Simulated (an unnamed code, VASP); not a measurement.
# K2Hg6S7 (P-42_1m): VASP beside the unnamed code

Wanted: the spread between two codes on one cell, functional and k mesh. The structure shown is the start of the unnamed-code relaxation below; VASP solves that cell, so the two are compared at the walk's first step.

Program: the unnamed code. Level of theory: plane waves, with VASP 6.6.1 beside it; PBE. Results are calculated unless marked as measured.

### 1. The starting structure

The structure is tetragonal, space group P-42_1m (No. 113). The conventional cell has a = 13.960 Å, b = 13.960 Å, c = 4.112 Å, α = 90.00°, β = 90.00°, γ = 90.00°. Nearest to K lie 7 S at 3.31 to 3.66 Å. Nearest to Hg lie 3 S at 2.37 to 3.06 Å. Nearest to Hg lie 4 S at 2.49 to 2.75 Å. Nearest to S lie 4 Hg at 2.49 to 3.42 Å and 2 K at 3.31 to 3.37 Å. S has 4 Hg at 2.37 to 3.06 Å and 2 K at 3.33 to 3.66 Å nearest. S has 4 Hg at 2.39 to 3.33 Å and 2 K at 3.46 Å nearest. Farther neighbours and most contacts between anions are not listed.

### 2. The unnamed code: relaxation, PBE

The unnamed code runs on its default PAW (the set named soft_2) files.

The two programs are compared at the cell with which this relaxation starts, whose forces are those of its first step.

input.yaml reads:

```yaml
crystal:
  lattice:
    - [13.9602972, 0.0, 0.0]
    - [0.0, 13.9602972, 0.0]
    - [0.0, 0.0, 4.1124586]
  atoms:
    - { symbol: K, position: [0.82857356, 0.67142644, 0.7347313] }
    - { symbol: K, position: [0.17142644, 0.32857356, 0.7347313] }
    - { symbol: K, position: [0.67142644, 0.17142644, 0.2652687] }
    - { symbol: K, position: [0.32857356, 0.82857356, 0.2652687] }
    - { symbol: Hg, position: [0.40217641, 0.09782359, 0.7767528] }
    - { symbol: Hg, position: [0.59782359, 0.90217641, 0.7767528] }
    - { symbol: Hg, position: [0.09782359, 0.59782359, 0.2232472] }
    - { symbol: Hg, position: [0.90217641, 0.40217641, 0.2232472] }
    - { symbol: Hg, position: [0.34097879, 0.56764128, 0.73809074] }
    - { symbol: Hg, position: [0.65902121, 0.43235872, 0.73809074] }
    - { symbol: Hg, position: [0.56764128, 0.65902121, 0.26190926] }
    - { symbol: Hg, position: [0.84097879, 0.93235872, 0.26190926] }
    - { symbol: Hg, position: [0.43235872, 0.34097879, 0.26190926] }
    - { symbol: Hg, position: [0.15902121, 0.06764128, 0.26190926] }
    - { symbol: Hg, position: [0.06764128, 0.84097879, 0.73809074] }
    - { symbol: Hg, position: [0.93235872, 0.15902121, 0.73809074] }
    - { symbol: S, position: [0.46409852, 0.69709172, 0.75292978] }
    - { symbol: S, position: [0.53590148, 0.30290828, 0.75292978] }
    - { symbol: S, position: [0.69709172, 0.53590148, 0.24707022] }
    - { symbol: S, position: [0.96409852, 0.80290828, 0.24707022] }
    - { symbol: S, position: [0.30290828, 0.46409852, 0.24707022] }
    - { symbol: S, position: [0.03590148, 0.19709172, 0.24707022] }
    - { symbol: S, position: [0.19709172, 0.96409852, 0.75292978] }
    - { symbol: S, position: [0.80290828, 0.03590148, 0.75292978] }
    - { symbol: S, position: [0.31383595, 0.18616405, 0.16677437] }
    - { symbol: S, position: [0.68616405, 0.81383595, 0.16677437] }
    - { symbol: S, position: [0.18616405, 0.68616405, 0.83322563] }
    - { symbol: S, position: [0.81383595, 0.31383595, 0.83322563] }
    - { symbol: S, position: [0.0, 0.5, 0.56379681] }
    - { symbol: S, position: [0.5, 0.0, 0.43620319] }
basis:
  ecutwfc: 420
  xc_grid: 2
hamiltonian:
  xc: pbe
kpoints:
  mp_grid: { grid: [2, 2, 7] }
scf:
  occupations: { method: fermi_dirac, width: 0.01 }
  max_iter: 150
output:
  forces: true
  stress: true
relax:
  f_tol: 0.01
  max_steps: 60
  cell: {}
checkpoint:
  write: "../pbe.run"
  compress: false
  write_wavefunctions: false
  write_every: 100000
```

On the command line:

```console
$ dft run input.yaml --threads 4 --pin off --max-ram 5652MiB --backend cpu --events-out ev --progress --plain --runs-dir out
```

Numbers of over 12 decimals in the logs are rounded to 6 here.

The log of the run:

```text
Engine: dft, x86_64-unknown-linux-gnu
Pseudopotentials: kind: paw
Pseudopotential: K, paw, valence charge 9, recommended cutoff 420 eV (normal), K.paw
Pseudopotential: Hg, paw, valence charge 20, recommended cutoff 420 eV (normal), Hg.paw
Pseudopotential: S, paw, valence charge 6, recommended cutoff 420 eV (normal), S.paw
Functional definition: PBE
  parameter kappa = 0.804
  parameter beta = 0.066725
  exchange = pbe_x(kappa = kappa, mu = beta*pi^2/3)
  correlation = pbe_c(beta = beta)
Crystal: 30 atoms, lattice volume = 801.477 Å³
Basis set: ecut = 420 eV, 15553 PW (Γ), exchange–correlation on 192×192×60 points (8 copies of the dense FFT grid, shifted against one another)
Bands: 216, of which v1, the nominal top of the filled ones, is band 180 counted from 1 (179 counted from 0)
Symmetry: 8 space group operations
Space group: P-421m (ITA 113), of the structure as read, at distance tolerance 9.3e-5 Å
k-points: 12 of 28
Non-local potential: K, projectors of the file, l = 0: 3, l = 1: 2, l = 2: 2
Non-local potential: Hg, projectors of the file, l = 0: 3, l = 1: 2, l = 2: 2, l = 3: 1
Non-local potential: S, projectors of the file, l = 0: 2, l = 1: 2, l = 2: 2
PAW form: soft (Blöchl's): semilocal exchange-correlation on the pseudo side does not see the compensation charge
PAW one-centre angular grid: K, 110 points (default); XC on 64 Gauss nodes
PAW one-centre angular grid: Hg, 590 points (default); XC on 64 Gauss nodes
PAW one-centre angular grid: S, 110 points (default); XC on 64 Gauss nodes
Initial density: superposition of atomic densities (neutral atoms: chi_scale 0, normalization atom), corrected by the library's trained network
Initial wavefunctions: pseudopotential atomic-orbital guess
Functional: x = pbe(κ = 0.804, μ = 0.219515), c = pbe(β = 0.066725)
SCF iter   1: F=—  HF=-184553.537834 eV  |F-HF|=—  |Δ(HF+E_count)|=         —  Δρ=1.48e-3  dr2=3.88e-2  ethr=1.77e-3  ⟨swp⟩=6.1  Hψ=9292  notcnv=0  defer=154
preconditioner: auto → Resta (q_TF=auto, 2.388 Å⁻¹)  ε∞=4.9  [insulator: Δε(μ)=0.638 eV  Ē_g=10.616 eV  σ=0.010 eV  W_gap=1.00  n_scr=186 (ndim 8)  ℏωp=21.0 eV  f_vac=0.098  D(μ)=0.00/eV (n_scr^D=0)  ε∞_Penn≈4.9]
SCF iter   2: F=—  HF=-184553.552725 eV  |F-HF|=—  |Δ(HF+E_count)|=   1.49e-2  Δρ=6.68e-4  dr2=7.66e-3  ethr=1.08e-5  ⟨swp⟩=2.9  Hψ=4490  notcnv=0  defer=360
SCF iter   3: F=—  HF=-184553.552584 eV  |F-HF|=—  |Δ(HF+E_count)|=   1.41e-4  Δρ=2.27e-4  dr2=9.92e-4  ethr=2.13e-6  ⟨swp⟩=2.0  Hψ=3468  notcnv=0  defer=360
SCF iter   4: F=—  HF=-184553.552664 eV  |F-HF|=—  |Δ(HF+E_count)|=   7.95e-5  Δρ=6.93e-5  dr2=9.75e-5  ethr=2.76e-7  ⟨swp⟩=2.1  Hψ=3600  notcnv=0  defer=360
SCF iter   5: F=—  HF=-184553.554207 eV  |F-HF|=—  |Δ(HF+E_count)|=   1.54e-3  Δρ=2.79e-5  dr2=1.06e-5  ethr=2.71e-8  ⟨swp⟩=2.0  Hψ=3614  notcnv=0  defer=360
SCF iter   6: F=—  HF=-184553.554214 eV  |F-HF|=—  |Δ(HF+E_count)|=   7.30e-6  Δρ=1.02e-5  dr2=1.43e-6  ethr=2.95e-9  ⟨swp⟩=2.0  Hψ=3816  notcnv=0  defer=360
SCF iter   7: F=—  HF=-184553.554215 eV  |F-HF|=—  |Δ(HF+E_count)|=   7.34e-7  Δρ=3.61e-6  dr2=1.70e-7  ethr=3.97e-10  ⟨swp⟩=2.0  Hψ=3624  notcnv=0  defer=360
SCF iter   8: F=-184553.554215 eV  HF=-184553.554215 eV  |F-HF|=7.89e-9  |Δ(HF+E_count)|=   1.25e-7  Δρ=9.98e-7  dr2=1.67e-8  ethr=2.78e-11  ⟨swp⟩=4.0  Hψ=7075  notcnv=0
SCF 1 converged in 8 iterations: F = -184553.554215 eV  dr2 = 1.67e-8
  greatest PAW one-centre occupation: 1.000 electrons in one spin orbital (limit 2), on the Hg atom at site 6 (counted from 0), in its partial waves of l = 0
relax step   1: F+E_penalty+E_count = -184553.55421527 eV  Δ(F+E_penalty+E_count) = +0.000e0 eV  max|allowed force component| = 5.641e-2 eV/Å  Δτ_max = 0.0000 Å  P = +1.217 GPa  Ω = 801.477 Å³  (8 SCF iters, dr2 threshold 1.00e-7 eV, accepted)
[...]
relax step   5: F+E_penalty+E_count = -184553.65145694 eV  Δ(F+E_penalty+E_count) = -1.390e-3 eV  max|allowed force component| = 8.841e-3 eV/Å  Δτ_max = 0.0151 Å  P = +0.016 GPa  Ω = 828.737 Å³  energy of the carried Pulay correction = -3.958e-3 eV  (7 SCF iters, dr2 threshold 1.91e-8 eV, accepted)
[...]
relax step   6: F+E_penalty+E_count = -184553.65527351 eV  Δ(F+E_penalty+E_count) = -3.817e-3 eV  max|allowed force component| = 8.786e-3 eV/Å  Δτ_max = 0.0000 Å  P = +0.013 GPa  Ω = 828.737 Å³  stress off target by 1.43e-2 GPa  SCF on the basis re-selected at this cell (its energy is not comparable with the rows above)  (7 SCF iters)
basis re-selected at this cell: Δ(F+E_penalty+E_count) = -3.817e-3 eV, ΔP = -0.003 GPa vs the last step (what re-selecting the basis moved, of the pressure what is left beyond the Pulay correction that the steps carried, after the strain that the cell walked since its last selection, with what the two solves' SCF thresholds leave and, on support functions, any second-order correction that the steps lacked; it is no m [...]
SCF converged after 7 iterations
Free energy (F): -184553.655274 eV
Harris-Foulkes:  -184553.655274 eV  (|F-HF|=5.82e-11)
Internal energy: -184553.655274 eV  (E = F + TS)
E sigma→0 (E₀):  -184553.655274 eV
Fermi energy:    6.701829 eV
--- Per-component energies (eV) ---
  E_band       = -6708.814730
  E_kinetic    = 9730.583094
  E_local      = -48016.108349  (includes V_loc(G=0)·N_el)
  E_nonlocal   = 1324.469484
  E_hartree    = 20368.632707
  E_xc         = -4534.377799
  E_vxc        = -5016.216531  (∫ρ·V_xc dr)
  E_paw        = -130860.107043  (= ΣΔE_a)
  E_vpaw       = -5468.818819  (= ΣTr[D̂ρ^β])
  E_aug_tail   = 0.011215  (compensation charges beyond the density's cutoff)
  E_ewald      = -32566.758583
  E_smearing   = -0.000000  (= −TS)
  E_closure    = 0.000000  (closes the sum)
  Σ components = -184553.655274   (vs F -184553.655274, Δ=0.00e0)
--- Forces (eV/Å), atoms counted from 1 ---
  atom   1  K      0.00062035    -0.00062035     0.00034743
  atom   2  K     -0.00062035     0.00062035     0.00034743
  atom   3  K     -0.00062035    -0.00062035    -0.00034743
  atom   4  K      0.00062035     0.00062035    -0.00034743
  atom   5  Hg     0.00439393    -0.00439393    -0.00585764
  atom   6  Hg    -0.00439393     0.00439393    -0.00585764
  atom   7  Hg    -0.00439393    -0.00439393     0.00585764
  atom   8  Hg     0.00439393     0.00439393     0.00585764
  atom   9  Hg    -0.00092168    -0.00241509     0.00588933
  atom  10  Hg     0.00092168     0.00241509     0.00588933
  atom  11  Hg    -0.00241509     0.00092168    -0.00588933
  atom  12  Hg    -0.00092168     0.00241509    -0.00588933
  atom  13  Hg     0.00241509    -0.00092168    -0.00588933
  atom  14  Hg     0.00092168    -0.00241509    -0.00588933
  atom  15  Hg    -0.00241509    -0.00092168     0.00588933
  atom  16  Hg     0.00241509     0.00092168     0.00588933
  atom  17  S     -0.00135688     0.00093600     0.00537916
  atom  18  S      0.00135688    -0.00093600     0.00537916
  atom  19  S      0.00093600     0.00135688    -0.00537916
  atom  20  S     -0.00135688    -0.00093600    -0.00537916
  atom  21  S     -0.00093600    -0.00135688    -0.00537916
  atom  22  S      0.00135688     0.00093600    -0.00537916
  atom  23  S      0.00093600    -0.00135688     0.00537916
  atom  24  S     -0.00093600     0.00135688     0.00537916
  atom  25  S      0.00024398    -0.00024398     0.00878606
  atom  26  S     -0.00024398     0.00024398     0.00878606
  atom  27  S     -0.00024398    -0.00024398    -0.00878606
  atom  28  S      0.00024398     0.00024398    -0.00878606
  atom  29  S      0.00000000     0.00000000     0.00010934
  atom  30  S      0.00000000     0.00000000    -0.00010934
  max |Σ_I F_I| component: 5.20e-18 eV/Å
--- Stress (GPa, compression-positive) ---
        0.014321       0.000000       0.000000
        0.000000       0.014321       0.000000
        0.000000       0.000000       0.010159
  P = ⅓ Tr σ = 0.0129 GPa (0.129 kbar)
--- Relaxed structure (5 steps of the walk, 5 accepted, 1 SCFs on fresh bases) ---
  F+E_penalty+E_count = -184553.65527351 eV   max|allowed force component| = 8.786e-3 eV/Å   (the final SCF, on the basis selected at the relaxed cell)
  cell:  # Å, volume = 828.7367 Å³
    - [14.100574, 0.0, 0.0]
    - [0, 14.100574, 0.0]
    - [0.0, 0.0, 4.168147]
  atoms:
    - { symbol: K, position: [0.828244, 0.671756, 0.737655] }
    - { symbol: K, position: [0.171756, 0.328244, 0.737655] }
    - { symbol: K, position: [0.671756, 0.171756, 0.262345] }
    - { symbol: K, position: [0.328244, 0.828244, 0.262345] }
    - { symbol: Hg, position: [0.402860, 0.097140, 0.769748] }
    - { symbol: Hg, position: [0.597140, 0.902860, 0.769748] }
    - { symbol: Hg, position: [0.097140, 0.597140, 0.230252] }
    - { symbol: Hg, position: [0.902860, 0.402860, 0.230252] }
    - { symbol: Hg, position: [0.339140, 0.565780, 0.746644] }
    - { symbol: Hg, position: [0.660860, 0.434220, 0.746644] }
    - { symbol: Hg, position: [0.565780, 0.660860, 0.253356] }
    - { symbol: Hg, position: [0.839140, 0.934220, 0.253356] }
    - { symbol: Hg, position: [0.434220, 0.339140, 0.253356] }
    - { symbol: Hg, position: [0.160860, 0.065780, 0.253356] }
    - { symbol: Hg, position: [0.065780, 0.839140, 0.746644] }
    - { symbol: Hg, position: [0.934220, 0.160860, 0.746644] }
    - { symbol: S, position: [0.462393, 0.695293, 0.747286] }
    - { symbol: S, position: [0.537607, 0.304707, 0.747286] }
    - { symbol: S, position: [0.695293, 0.537607, 0.252714] }
    - { symbol: S, position: [0.962393, 0.804707, 0.252714] }
    - { symbol: S, position: [0.304707, 0.462393, 0.252714] }
    - { symbol: S, position: [0.037607, 0.195293, 0.252714] }
    - { symbol: S, position: [0.195293, 0.962393, 0.747286] }
    - { symbol: S, position: [0.804707, 0.037607, 0.747286] }
    - { symbol: S, position: [0.314936, 0.185064, 0.153710] }
    - { symbol: S, position: [0.685064, 0.814936, 0.153710] }
    - { symbol: S, position: [0.185064, 0.685064, 0.846290] }
    - { symbol: S, position: [0.814936, 0.314936, 0.846290] }
    - { symbol: S, position: [0, 0.5, 0.566942] }
    - { symbol: S, position: [0.5, 0, 0.433058] }
```

It took 4 min on 4 threads of Intel Xeon Platinum 8488C (Sapphire Rapids), shared host; peak memory 3.9 GiB.

[end of part 1 of 2]

[Lines on the potential files, build, host, timing and source positions are cut from VASP's logs without a mark.]

[Logs are printed without paths, hosts, clocks, repeated set-up lines and the standing remarks that a program may print on its own settings, such as how far it seeks lower states.]

[Hosts, paths, dates, database ids (printed as entryN), source tags and the programs' standing remarks are cut or masked in the printed files.]

[VASP runs that did not converge can be left out without a line of their own.]
